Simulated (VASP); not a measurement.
# RhPb: cell size against the level of theory, part 3 of 3

Aim: relax RhPb at several levels and hold each cell against experiment. The start is a cell from a database of measured crystal structures.

VASP 6.6.1, plane waves and PAW; the level of theory is named at each step.

Still holding for the runs below: This run has no spin polarisation. Its electron count is odd, so without a moment it is a metal by construction. The k-mesh is coarse for a metal.

So far. Step 3 (Relaxation with LDA): It ends at 20.12 Å³/atom, -2.4 % from the start, with 0.06 GPa left. The conventional cell has a = 5.618 and c = 4.416 Å. Step 4 (Relaxation with PBE): It ends at 21.57 Å³/atom, +4.7 % from the start, with 0.05 GPa left. The conventional cell has a = 5.748 and c = 4.524 Å.

### 5. Relaxation with r2SCAN (continued)

Level of this step: r2SCAN; plane waves and PAW (Rh_pv, Pb_d) (VASP).

Step by step:

```tsv
step	energy less that of the first step (eV)	largest force (eV/Å)	pressure (GPa)	volume (Å³)
1	0.0000	0.0000	2.67	123.63
2	0.0181	0.0000	-3.34	129.88
3	-0.0215	0.0000	-0.05	126.22
4	-0.0215	0.0000	0.00	126.17
5	-0.0219	0.0000	0.03	126.13
6	-0.0219	0.0000	0.07	126.12
7	-0.0219	0.0000	0.05	126.12
```

```tsv
conventional cell, symmetrised	before	after	change
a (Å)	5.678	5.705	+0.5 %
b (Å)	5.678	5.705	+0.5 %
c (Å)	4.428	4.475	+1.1 %
volume (Å³/atom)	20.61	21.02	+2.0 %
```

The relaxed structure:

```xyz
6
Lattice="5.7048 0.0000 0.0000 -2.8524 4.9405 0.0000 0.0000 0.0000 4.4748" Properties=species:S:1:pos:R:3 pbc="T T T"
Rh    2.8524    0.0000    0.0000
Rh    1.4262    2.4702    0.0000
Rh   -1.4262    2.4702    0.0000
Pb    0.0000    3.2937    2.2374
Pb    2.8524    1.6468    2.2374
Pb    0.0000    0.0000    0.0000
```

It ends at 21.02 Å³/atom, +2.0 % from the start, with 0.05 GPa left. The conventional cell has a = 5.705 and c = 4.475 Å.

### 6. Relaxation with PBEsol + D3(BJ)

This step: PBEsol with D3(BJ); plane waves and PAW (Rh_pv, Pb_d) (VASP 6.6.1).

A dispersion term adds the long-range attraction that semilocal functionals lack. D3 with Becke-Johnson damping keeps a finite attraction at short range.

Input file INCAR:

```
SYSTEM = RhPb
PREC = Accurate
ENCUT = 520
EDIFF = 1E-06
NELM = 100
ISMEAR = -1
SIGMA = 0.05
LREAL = .FALSE.
ALGO = Normal
GGA = PS
IVDW = 12
NBANDS = 53
LASPH = .TRUE.
LORBIT = 11
LWAVE = .FALSE.
LCHARG = .FALSE.
KPAR = 2
IBRION = 2
NSW = 60
ISIF = 3
EDIFFG = -0.01
```

Input file POSCAR:

```
RhPb
1.0
    5.6780000000      0.0000000000      0.0000000000
   -2.8390000000      4.9172922427      0.0000000000
    0.0000000000      0.0000000000      4.4280000000
Rh Pb
3 3
Direct
    0.5000000000      0.0000000000      0.0000000000
    0.5000000000      0.5000000000      0.0000000000
    0.0000000000      0.5000000000      0.0000000000
    0.3333333333      0.6666666667      0.5000000000
    0.6666666667      0.3333333333      0.5000000000
    0.0000000000      0.0000000000      0.0000000000
```

Input file KPOINTS:

```
Automatic mesh
0
Gamma
5 5 5
0 0 0
```

The projector-augmented-wave data sets are Rh_pv and Pb_d (PBE family, release 64).

On the command line:

```sh
$ mpirun -np 2 vasp_std
```

What it wrote:

```text
[banner, memory and clock lines left out]
running    2 mpi-ranks, on    1 nodes
[...]
[... a notice as in an earlier step ...]

 LDA part: xc-table for (Slater+PW92), standard interpolation
 POSCAR, INCAR and KPOINTS ok, starting setup
[...]
entering main loop
       N       E                     dE             d eps       ncg     rms          rms(c)
[... 13 cycles as in an earlier step ...]
   1 F= -.39969766E+02 E0= -.39960626E+02  d E =-.399698E+02
[... from here on, the cycles between the ionic steps are left out ...]
   2 F= -.39890120E+02 E0= -.39881229E+02  d E =0.796455E-01
   3 F= -.40030967E+02 E0= -.40022113E+02  d E =-.612010E-01
   4 F= -.40030974E+02 E0= -.40022125E+02  d E =-.612086E-01
   5 F= -.40032122E+02 E0= -.40023527E+02  d E =-.114809E-02
 trial-energy change:   -0.001148  1 .order   -0.001100   -0.002216    0.000015
 step:   0.8778(harm=  0.8772)  dis= 0.00000  next Energy=   -40.032122 (dE=-0.115E-02)
 reached required accuracy - stopping structural energy minimisation
```

Elapsed: 4.3 min, on 2 MPI ranks of AMD EPYC 7R43, shared host; peak memory 0.53 GiB.

Parts of OUTCAR (step 6):

```text
 Edisp (eV)   -3.24511

 Edisp (eV)   -3.24374

  Total       0.04221     0.04221     0.03273     0.00000    -0.00000     0.00000
  in kB       0.56595     0.56595     0.43889     0.00000    -0.00000     0.00000
  external pressure =        0.52 kB  Pullay stress =        0.00 kB

 POSITION                                       TOTAL-FORCE (eV/Angst)
 -----------------------------------------------------------------------------------
      2.79883     -0.00000      4.40346         0.000000      0.000000      0.000000
      1.39942      2.42386      4.40346         0.000000      0.000000      0.000000
     -1.39942      2.42386      4.40346         0.000000     -0.000000      0.000000
     -0.00000      3.23181      2.20173        -0.000000      0.000000      0.000000
      2.79883      1.61591      2.20173        -0.000000     -0.000000     -0.000000
     -2.79883      4.84772      4.40346         0.000000     -0.000000      0.000000
 -----------------------------------------------------------------------------------
    total drift:                               -0.000000      0.000000     -0.000000

  FREE ENERGIE OF THE ION-ELECTRON SYSTEM (eV)
  ---------------------------------------------------
  free  energy   TOTEN  =       -40.0321223391 eV

  energy  without entropy=      -40.0149326163  energy(sigma->0) =      -40.02352748

[... 2 parts as in an earlier step ...]

[... 2 further parts left out ...]
[key lines of the parts left out:]
E-fermi :   9.4908
```

Dispersion corrections of this kind ignore metallic screening and tend to overbind metals.

It ends at 19.92 Å³/atom, -3.3 % from the start, with 0.05 GPa left. The conventional cell has a = 5.598 and c = 4.403 Å. Against plain PBEsol, the dispersion term moves a by -1.0 % and c by -1.1 %.

### 7. The cells as a table

This step: relaxed cells at several levels; plane waves and PAW (VASP 6.6.1).

No new run; the numbers come from the runs before.

Lengths are those of the conventional cell; cost is the wall time of each run, as given at its step, times its ranks, without the set-up around it. Results by level, by row:

```tsv
level	volume (Å³/atom)	change from the start (%)	a (Å)	c (Å)	cost (core minutes)
PBEsol	20.56	-0.2	5.657	4.452	6.84
LDA	20.12	-2.4	5.618	4.416	6.7
PBE	21.57	4.7	5.748	4.524	10.3
r2SCAN	21.02	2	5.705	4.475	39.5
PBEsol + D3(BJ)	19.92	-3.3	5.598	4.403	8.67
```

### 8. What came out

```json
{"volume, PBEsol": "20.56 Å³/atom", "volume, LDA": "20.12 Å³/atom", "volume, PBE": "21.57 Å³/atom", "volume, r2SCAN": "21.02 Å³/atom", "volume, PBEsol + D3(BJ)": "19.92 Å³/atom"}
```

For RhPb the levels give volumes between 19.92 Å³/atom (PBEsol + D3(BJ)) and 21.57 Å³/atom (PBE), a spread of 8.3 %, while the cost of the finished runs spans a factor of 5.9. Against the volume of the start, a cell from experiment, PBEsol comes nearest (-0.2 %) and PBE lies farthest (+4.7 %); thermal expansion is in that cell alone. Within 2 % of it: PBEsol. The costs hold the number of ionic steps as well as the price of the functional. Against the listed lengths the levels give a from -1.4 % to +1.2 % and c from -0.6 % to +2.2 %. Adding D3(BJ) to PBEsol changes the volume by -3.1 % (a by -1.0 % and c by -1.1 %). Pairwise corrections of the D and TS kind ignore the screening in a metal, so they may overbind here. Within 0.02 Å all end in space group P6/mmm; the runs can't lower the symmetry of the start. The k-sampling is coarse for a metal, so the Fermi level, pressures and the shape of the cell carry errors. Spin-orbit coupling is left out. Each is a single relaxation on the plane waves of the start cell, so larger changes of volume carry a basis-set error that was not tested here. Zero-point and thermal expansion are not included.

[Lines on the potential files, build, host, timing and source positions are cut from VASP's logs without a mark.]

[Logs are printed without paths, hosts, clocks, repeated set-up lines and the standing remarks that a program may print on its own settings, such as how far it seeks lower states.]

[Hosts, paths, dates, database ids (printed as entryN), source tags and the programs' standing remarks are cut or masked in the printed files.]

[A measured line is paired with the nearest computed mode of its activity, which favours agreement.]

[In band tables of VASP the shares of atoms and orbitals are scaled to a sum of 1 inside the atoms' spheres.]
